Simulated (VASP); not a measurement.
# TaSnO3 (Pm-3m) in VASP: single point with PBEsol

Aim: the single point of TaSnO3 with PBEsol.

Program: VASP 6.6.1. These are calculated values, not measurements. Logs are shortened: lines on timing, memory, paths and dates and some standing lists are left out, and cuts for length are marked.

## (1) The cell of the first run

Symmetry: Pm-3m, No. 221, cubic system. The conventional cell has a = 3.880 Å, b = 3.880 Å, c = 3.880 Å, α = 90.00°, β = 90.00°, γ = 90.00°. Ta (site symmetry m-3m) has 6 O at 1.94 Å within 2.6 Å. Sn (site symmetry m-3m) has 12 O at 2.74 Å and 8 Ta at 3.36 Å within 3.6 Å. Within 2.6 Å of O (site symmetry 4/mmm) lie 2 Ta at 1.94 Å.

## (2) Single point, PBEsol

File INCAR:

```
SYSTEM = TaSnO3
PREC = Accurate
ENCUT = 520
EDIFF = 1E-7
ISMEAR = 0
SIGMA = 0.15
LREAL = .FALSE.
LASPH = .TRUE.
NELM = 80
ALGO = Normal
ISIF = 2
LWAVE = .FALSE.
LCHARG = .FALSE.
GGA = PS
NBANDS = 30
```

File KPOINTS:

```
regular mesh
0
G
  12 12 12
  0 0 0
```

File POSCAR:

```
TaSnO3
1.0
    3.8800000000      0.0000000000      0.0000000000
    0.0000000000      3.8800000000      0.0000000000
    0.0000000000      0.0000000000      3.8800000000
Ta Sn O
1 1 3
Direct
    0.5000000000      0.5000000000      0.5000000000
    0.0000000000      0.0000000000      0.0000000000
    0.0000000000      0.5000000000      0.5000000000
    0.5000000000      0.0000000000      0.5000000000
    0.5000000000      0.5000000000      0.0000000000
```

Potentials or basis: VASP PAW PBE potentials, release 64 (Ta_pv, Sn_d, O).

Launch:

```sh
$ cat potpaw_PBE.64/Ta_pv/POTCAR potpaw_PBE.64/Sn_d/POTCAR potpaw_PBE.64/O/POTCAR > POTCAR
$ mpirun -np 1 vasp_std > vasp.out
```

OUTCAR:

```text
SYSTEM = TaSnO3
   PREC = Accurate
   ENCUT = 520
   EDIFF = 1E-7
   ISMEAR = 0
   LREAL = .FALSE.
   LASPH = .TRUE.
   NELM = 80
   ISIF = 2
   GGA = PS

 ion  position               nearest neighbor table
   1  0.500  0.500  0.500-   3 1.94   4 1.94   5 1.94   5 1.94   4 1.94   3 1.94   2 3.36   2 3.36
                             2 3.36   2 3.36   2 3.36   2 3.36   2 3.36   2 3.36
   2  0.000  0.000  0.000-   3 2.74   4 2.74   5 2.74   3 2.74   4 2.74   3 2.74   5 2.74   3 2.74
                             4 2.74   5 2.74   4 2.74   5 2.74   1 3.36   1 3.36   1 3.36   1 3.36
   3  0.000  0.500  0.500-   1 1.94   1 1.94   2 2.74   2 2.74   2 2.74   2 2.74
   4  0.500  0.000  0.500-   1 1.94   1 1.94   2 2.74   2 2.74   2 2.74   2 2.74
   5  0.500  0.500  0.000-   1 1.94   1 1.94   2 2.74   2 2.74   2 2.74   2 2.74

  LATTYP: Found a simple cubic cell.
 ALAT       =     3.8800000000

  Lattice vectors:

 A1 = (   3.8800000000,   0.0000000000,   0.0000000000)
 A2 = (   0.0000000000,   3.8800000000,   0.0000000000)
 A3 = (   0.0000000000,   0.0000000000,   3.8800000000)

Analysis of symmetry for initial positions (statically):
=====================================================================
 Subroutine PRICEL returns:
 Original cell was already a primitive cell.

 Routine SETGRP: Setting up the symmetry group for a
 simple cubic supercell.

 Subroutine GETGRP returns: Found 48 space group operations
 (whereof 48 operations were pure point group operations)
 out of a pool of 48 trial point group operations.

The static configuration has the point symmetry O_h .

Analysis of symmetry for dynamics (positions and initial velocities):
=====================================================================
 Subroutine PRICEL returns:
 Original cell was already a primitive cell.

 Routine SETGRP: Setting up the symmetry group for a
 simple cubic supercell.

 Subroutine GETGRP returns: Found 48 space group operations
 (whereof 48 operations were pure point group operations)
 out of a pool of 48 trial point group operations.

The dynamic configuration has the point symmetry O_h .

 Subroutine INISYM returns: Found 48 space group operations
 (whereof 48 operations are pure point group operations),
 and found     1 'primitive' translations

----------------------------------------------------------------------------------------

                                     Primitive cell

  volume of cell :      58.4111

  direct lattice vectors                    reciprocal lattice vectors
     3.880000000  0.000000000  0.000000000     0.257731959  0.000000000  0.000000000
     0.000000000  3.880000000  0.000000000     0.000000000  0.257731959  0.000000000
     0.000000000  0.000000000  3.880000000     0.000000000  0.000000000  0.257731959

  length of vectors
     3.880000000  3.880000000  3.880000000     0.257731959  0.257731959  0.257731959

  position of ions in fractional coordinates (direct lattice)
     0.500000000  0.500000000  0.500000000
     0.000000000  0.000000000  0.000000000
     0.000000000  0.500000000  0.500000000
     0.500000000  0.000000000  0.500000000
     0.500000000  0.500000000  0.000000000

  ion indices of the primitive-cell ions
   primitive index   ion index
                 1           1
                 2           2
                 3           3
                 4           4
                 5           5

----------------------------------------------------------------------------------------

 KPOINTS: regular mesh

Automatic generation of k-mesh.
 Grid dimensions read from file:
 generate k-points for:   12   12   12

 Generating k-lattice:

  Cartesian coordinates                     Fractional coordinates (reciprocal lattice)
     0.021477663  0.000000000  0.000000000     0.083333333  0.000000000  0.000000000
     0.000000000  0.021477663  0.000000000     0.000000000  0.083333333  0.000000000
     0.000000000  0.000000000  0.021477663     0.000000000  0.000000000  0.083333333

  Length of vectors
     0.021477663  0.021477663  0.021477663

  Shift w.r.t. Gamma in fractional coordinates (k-lattice)
     0.000000000  0.000000000  0.000000000

 Subroutine IBZKPT returns following result:
 ===========================================

 Found     84 irreducible k-points:

 Following reciprocal coordinates:
            Coordinates               Weight
  0.000000  0.000000  0.000000      1.000000
  0.083333  0.000000  0.000000      6.000000
  0.166667  0.000000  0.000000      6.000000
  0.250000  0.000000  0.000000      6.000000
  0.333333  0.000000  0.000000      6.000000
  0.416667  0.000000  0.000000      6.000000
[... 16 lines left out ...]
  0.333333  0.333333  0.000000     12.000000
  0.416667  0.333333  0.000000     24.000000
 [... further k-points ...]
   k-points           NKPTS =     84   k-points in BZ     NKDIM =     84   number of bands    NBANDS=     30
   number of dos      NEDOS =    301   number of ions     NIONS =      5
   total plane-waves  NPLWV =  27000
   dimension x,y,z NGX =    30 NGY =   30 NGZ =   30
   dimension x,y,z NGXF=    60 NGYF=   60 NGZF=   60
   ions per type =               1   1   3
   NGX,Y,Z   is equivalent  to a cutoff of  12.85, 12.85, 12.85 a.u.
   NGXF,Y,Z  is equivalent  to a cutoff of  25.71, 25.71, 25.71 a.u.
 SYSTEM =  TaSnO3
   PREC   = accura    normal or accurate (medium, high low for compatibility)
   ISTART =      0    job   : 0-new  1-cont  2-samecut
   ICHARG =      2    charge: 1-file 2-atom 10-const
   ISPIN  =      1    spin polarized calculation?
   LNONCOLLINEAR =      F non collinear calculations
   LSORBIT =      F    spin-orbit coupling
   LASPH  =      T    aspherical Exc in radial PAW
   ENCUT  =  520.0 eV  38.22 Ry    6.18 a.u.   7.21  7.21  7.21*2*pi/ulx,y,z
   NELM   =     80;   NELMIN=  2; NELMDL= -5     # of ELM steps
   EDIFF  = 0.1E-06   stopping-criterion for ELM
   LREAL  =      F    real-space projection
   EDIFFG = 0.1E-05   stopping-criterion for IOM
   NSW    =      0    number of steps for IOM
   IBRION =     -1    ionic relax: 0-MD 1-quasi-New 2-CG
   NFREE  =      0    steps in history (QN), initial steepest desc. (CG)
   ISIF   =      2    stress and relaxation
   ISYM   =      2    0-nonsym 1-usesym 2-fastsym
   POTIM  = 0.5000    time-step for ionic-motion
   TEBEG  =    0.0;   TEEND  =   0.0 temperature during run
   PSTRESS=    0.0 pullay stress
   NELECT =      43.0000    total number of electrons
   NUPDOWN=      -1.0000    fix difference up-down
   EMIN   =  10.00;   EMAX   =-10.00  energy-range for DOS
   EFERMI =   0.00;   METHOD = LEGACY
   ISMEAR =     0;   SIGMA  =   0.15  broadening in eV -4-tet -1-fermi 0-gaus
   EFERMI_NEDOS =   21; number of points for ismear=-14 and -15
   IALGO  =     38    algorithm
   IMIX   =      4    mixing-type and parameters
     AMIX     =   0.40;   BMIX     =  1.00
     AMIX_MAG =   1.60;   BMIX_MAG =  1.00
  volume/ion in A,a.u.               =      11.68        78.84
  Fermi-wavevector in a.u.,A,eV,Ry     =   1.478198  2.793389 29.729670  2.185069
  Thomas-Fermi vector in A             =   2.592509
   LORBIT       =      0    0 simple, 1 ext, 2 COOP (PROOUT), +10 PAW based schemes
   GGA     = PS    functional components
   LHFCALC =     F    Hartree Fock is set to
   AEXX    =    0.0000 exact exchange contribution
   IVDW    =     0    specifies the selected vdW correction
   LEPSILON=     F    determine dielectric tensor
   LRPA    =     F    only Hartree local field effects (RPA)
 non-spin polarized calculation
 Gauss-broadening in eV      SIGMA  =   0.15
  energy-cutoff  :      520.00
  volume of cell :       58.41
 maximum number of plane-waves:      1596
 NGX is ok and might be reduce to    30
   NGX = 15   NGY = 15   NGZ = 15

 number of electron      43.0000005 magnetization

 Free energy of the ion-electron system (eV)
  ---------------------------------------------------
  ext. energy  EPLUGINS =         0.00000000
  ---------------------------------------------------
  free energy    TOTEN  =       -41.89202994 eV

  energy without entropy =      -41.86400825  energy(sigma->0) =      -41.87801909

 E-fermi :   9.3315     XC(G=0): -12.2909

 val. band max:        9.3282697118   @ k =   0.5000   0.1667   0.0000
 cond. band min:       9.3361222635   @ k =   0.1667   0.1667   0.0000
 fundamental gap:      0.0078525517
 Fermi energy:         9.3315271412

 k-point     1 :       0.0000    0.0000    0.0000
  band No.  band energies     occupation
      1     -27.0424      2.00000
      2     -27.0424      2.00000
      3     -27.0424      2.00000
      4     -13.7617      2.00000
      5     -13.7617      2.00000
      6     -13.6752      2.00000
[... 22 lines left out ...]
     29      14.0275      0.00000
     30      15.0564      0.00000

 k-point     2 :       0.0833    0.0000    0.0000
  band No.  band energies     occupation
      1     -27.0537      2.00000
      2     -27.0420      2.00000
      3     -27.0420      2.00000
      4     -13.7584      2.00000
      5     -13.7567      2.00000
      6     -13.6762      2.00000
[... 22 lines left out ...]
     29      14.3797      0.00000
     30      15.1629      0.00000

 k-point     3 :       0.1667    0.0000    0.0000
  band No.  band energies     occupation
      1     -27.0841      2.00000
      2     -27.0409      2.00000
      3     -27.0409      2.00000
      4     -13.7494      2.00000
      5     -13.7433      2.00000
      6     -13.6791      2.00000
[... 22 lines left out ...]
     29      15.1359      0.00000
     30      15.4748      0.00000

 k-point     4 :       0.2500    0.0000    0.0000
  band No.  band energies     occupation
      1     -27.1252      2.00000
      2     -27.0393      2.00000
      3     -27.0393      2.00000
      4     -13.7370      2.00000
      5     -13.7254      2.00000
      6     -13.6829      2.00000
[... 616 lines left out ...]
     29      18.1164      0.00000
     30      18.3632      0.00000

 k-point    23 :       0.3333    0.3333    0.0000
  band No.  band energies     occupation
      1     -27.1604      2.00000
      2     -27.1593      2.00000
      3     -27.0329      2.00000
      4     -13.7689      2.00000
      5     -13.7002      2.00000
      6     -13.6884      2.00000
[... 22 lines left out ...]
     29      18.0111      0.00000
     30      18.7835      0.00000

 k-point    24 :       0.4167    0.3333    0.0000
  band No.  band energies     occupation
      1     -27.1889      2.00000
      2     -27.1584      2.00000
      3     -27.0317      2.00000
      4     -13.7853      2.00000
      5     -13.6968      2.00000
      6     -13.6911      2.00000
[... 22 lines left out ...]
     29      18.4094      0.00000
     30      19.0415      0.00000

 [... further k-points ...]

------------------------ aborting loop because EDIFF is reached ----------------------------------------

  FORCE on cell =-STRESS in cart. coord.  units (eV):
  Direction    XX          YY          ZZ          XY          YZ          ZX
  --------------------------------------------------------------------------------------
  -------------------------------------------------------------------------------------
  Total       10.8832514     10.8832514     10.8832514     -0.0000000     -0.0000000      0.0000000
  in kB      298.5204371    298.5204371    298.5204371     -0.0000000     -0.0000000      0.0000000
  external PRESSURE =     298.5204371 kB  Pullay stress =       0.0000000 kB

 VOLUME and BASIS-vectors are now :
 -----------------------------------------------------------------------------
  energy-cutoff  :      520.00
  volume of cell :       58.41
      direct lattice vectors                 reciprocal lattice vectors
     3.880000000  0.000000000  0.000000000     0.257731959  0.000000000  0.000000000
     0.000000000  3.880000000  0.000000000     0.000000000  0.257731959  0.000000000
     0.000000000  0.000000000  3.880000000     0.000000000  0.000000000  0.257731959

 POSITION                                       TOTAL-FORCE (eV/Angst)
 -----------------------------------------------------------------------------------
      1.94000      1.94000      1.94000         0.000000      0.000000      0.000000
      0.00000      0.00000      0.00000         0.000000      0.000000      0.000000
      0.00000      1.94000      1.94000         0.000000      0.000000      0.000000
      1.94000      0.00000      1.94000         0.000000      0.000000      0.000000
      1.94000      1.94000      0.00000         0.000000      0.000000      0.000000
 -----------------------------------------------------------------------------------
    total drift:                                0.000000      0.000000     -0.000000

  FREE ENERGIE OF THE ION-ELECTRON SYSTEM (eV)
  ---------------------------------------------------
  free  energy   TOTEN  =       -41.8920299427 eV

  energy  without entropy=      -41.8640082451  energy(sigma->0) =      -41.87801909
```

It took 60 s on 1 thread of Intel Xeon 6975P-C (Granite Rapids), shared host; peak memory 0.27 GiB.

Results:

- Free energy: -41.8920 eV
- Pressure: 29.9 GPa
- Band gap on the k mesh: zero (an odd number of electrons rules out a gap without spin polarisation)

Levels at points of the mesh, in eV from the Fermi level:
```csv
k point,band 19,band 20,band 21,band 22,band 23,band 24
"(0.00, 0.00, 0.00)",-4.57,-4.57,-4.57,-0.91,-0.91,-0.91
"(0.50, 0.00, 0.00)",-4.64,-4.64,-2.68,-0.85,-0.81,1.80
"(0.50, 0.50, 0.00)",-5.19,-4.07,-3.97,1.16,1.52,1.52
"(0.50, 0.50, 0.50)",-4.09,-4.09,-4.09,2.72,2.72,2.72
```

Caveat: the cell stands under pressure; the PAW data sets were made with another functional, which shifts forces and pressure a little; spin-orbit coupling is left out, which moves the levels of the heavy elements; an odd number of electrons without spin polarisation forces a metal; a magnetic or distorted state may lie lower.
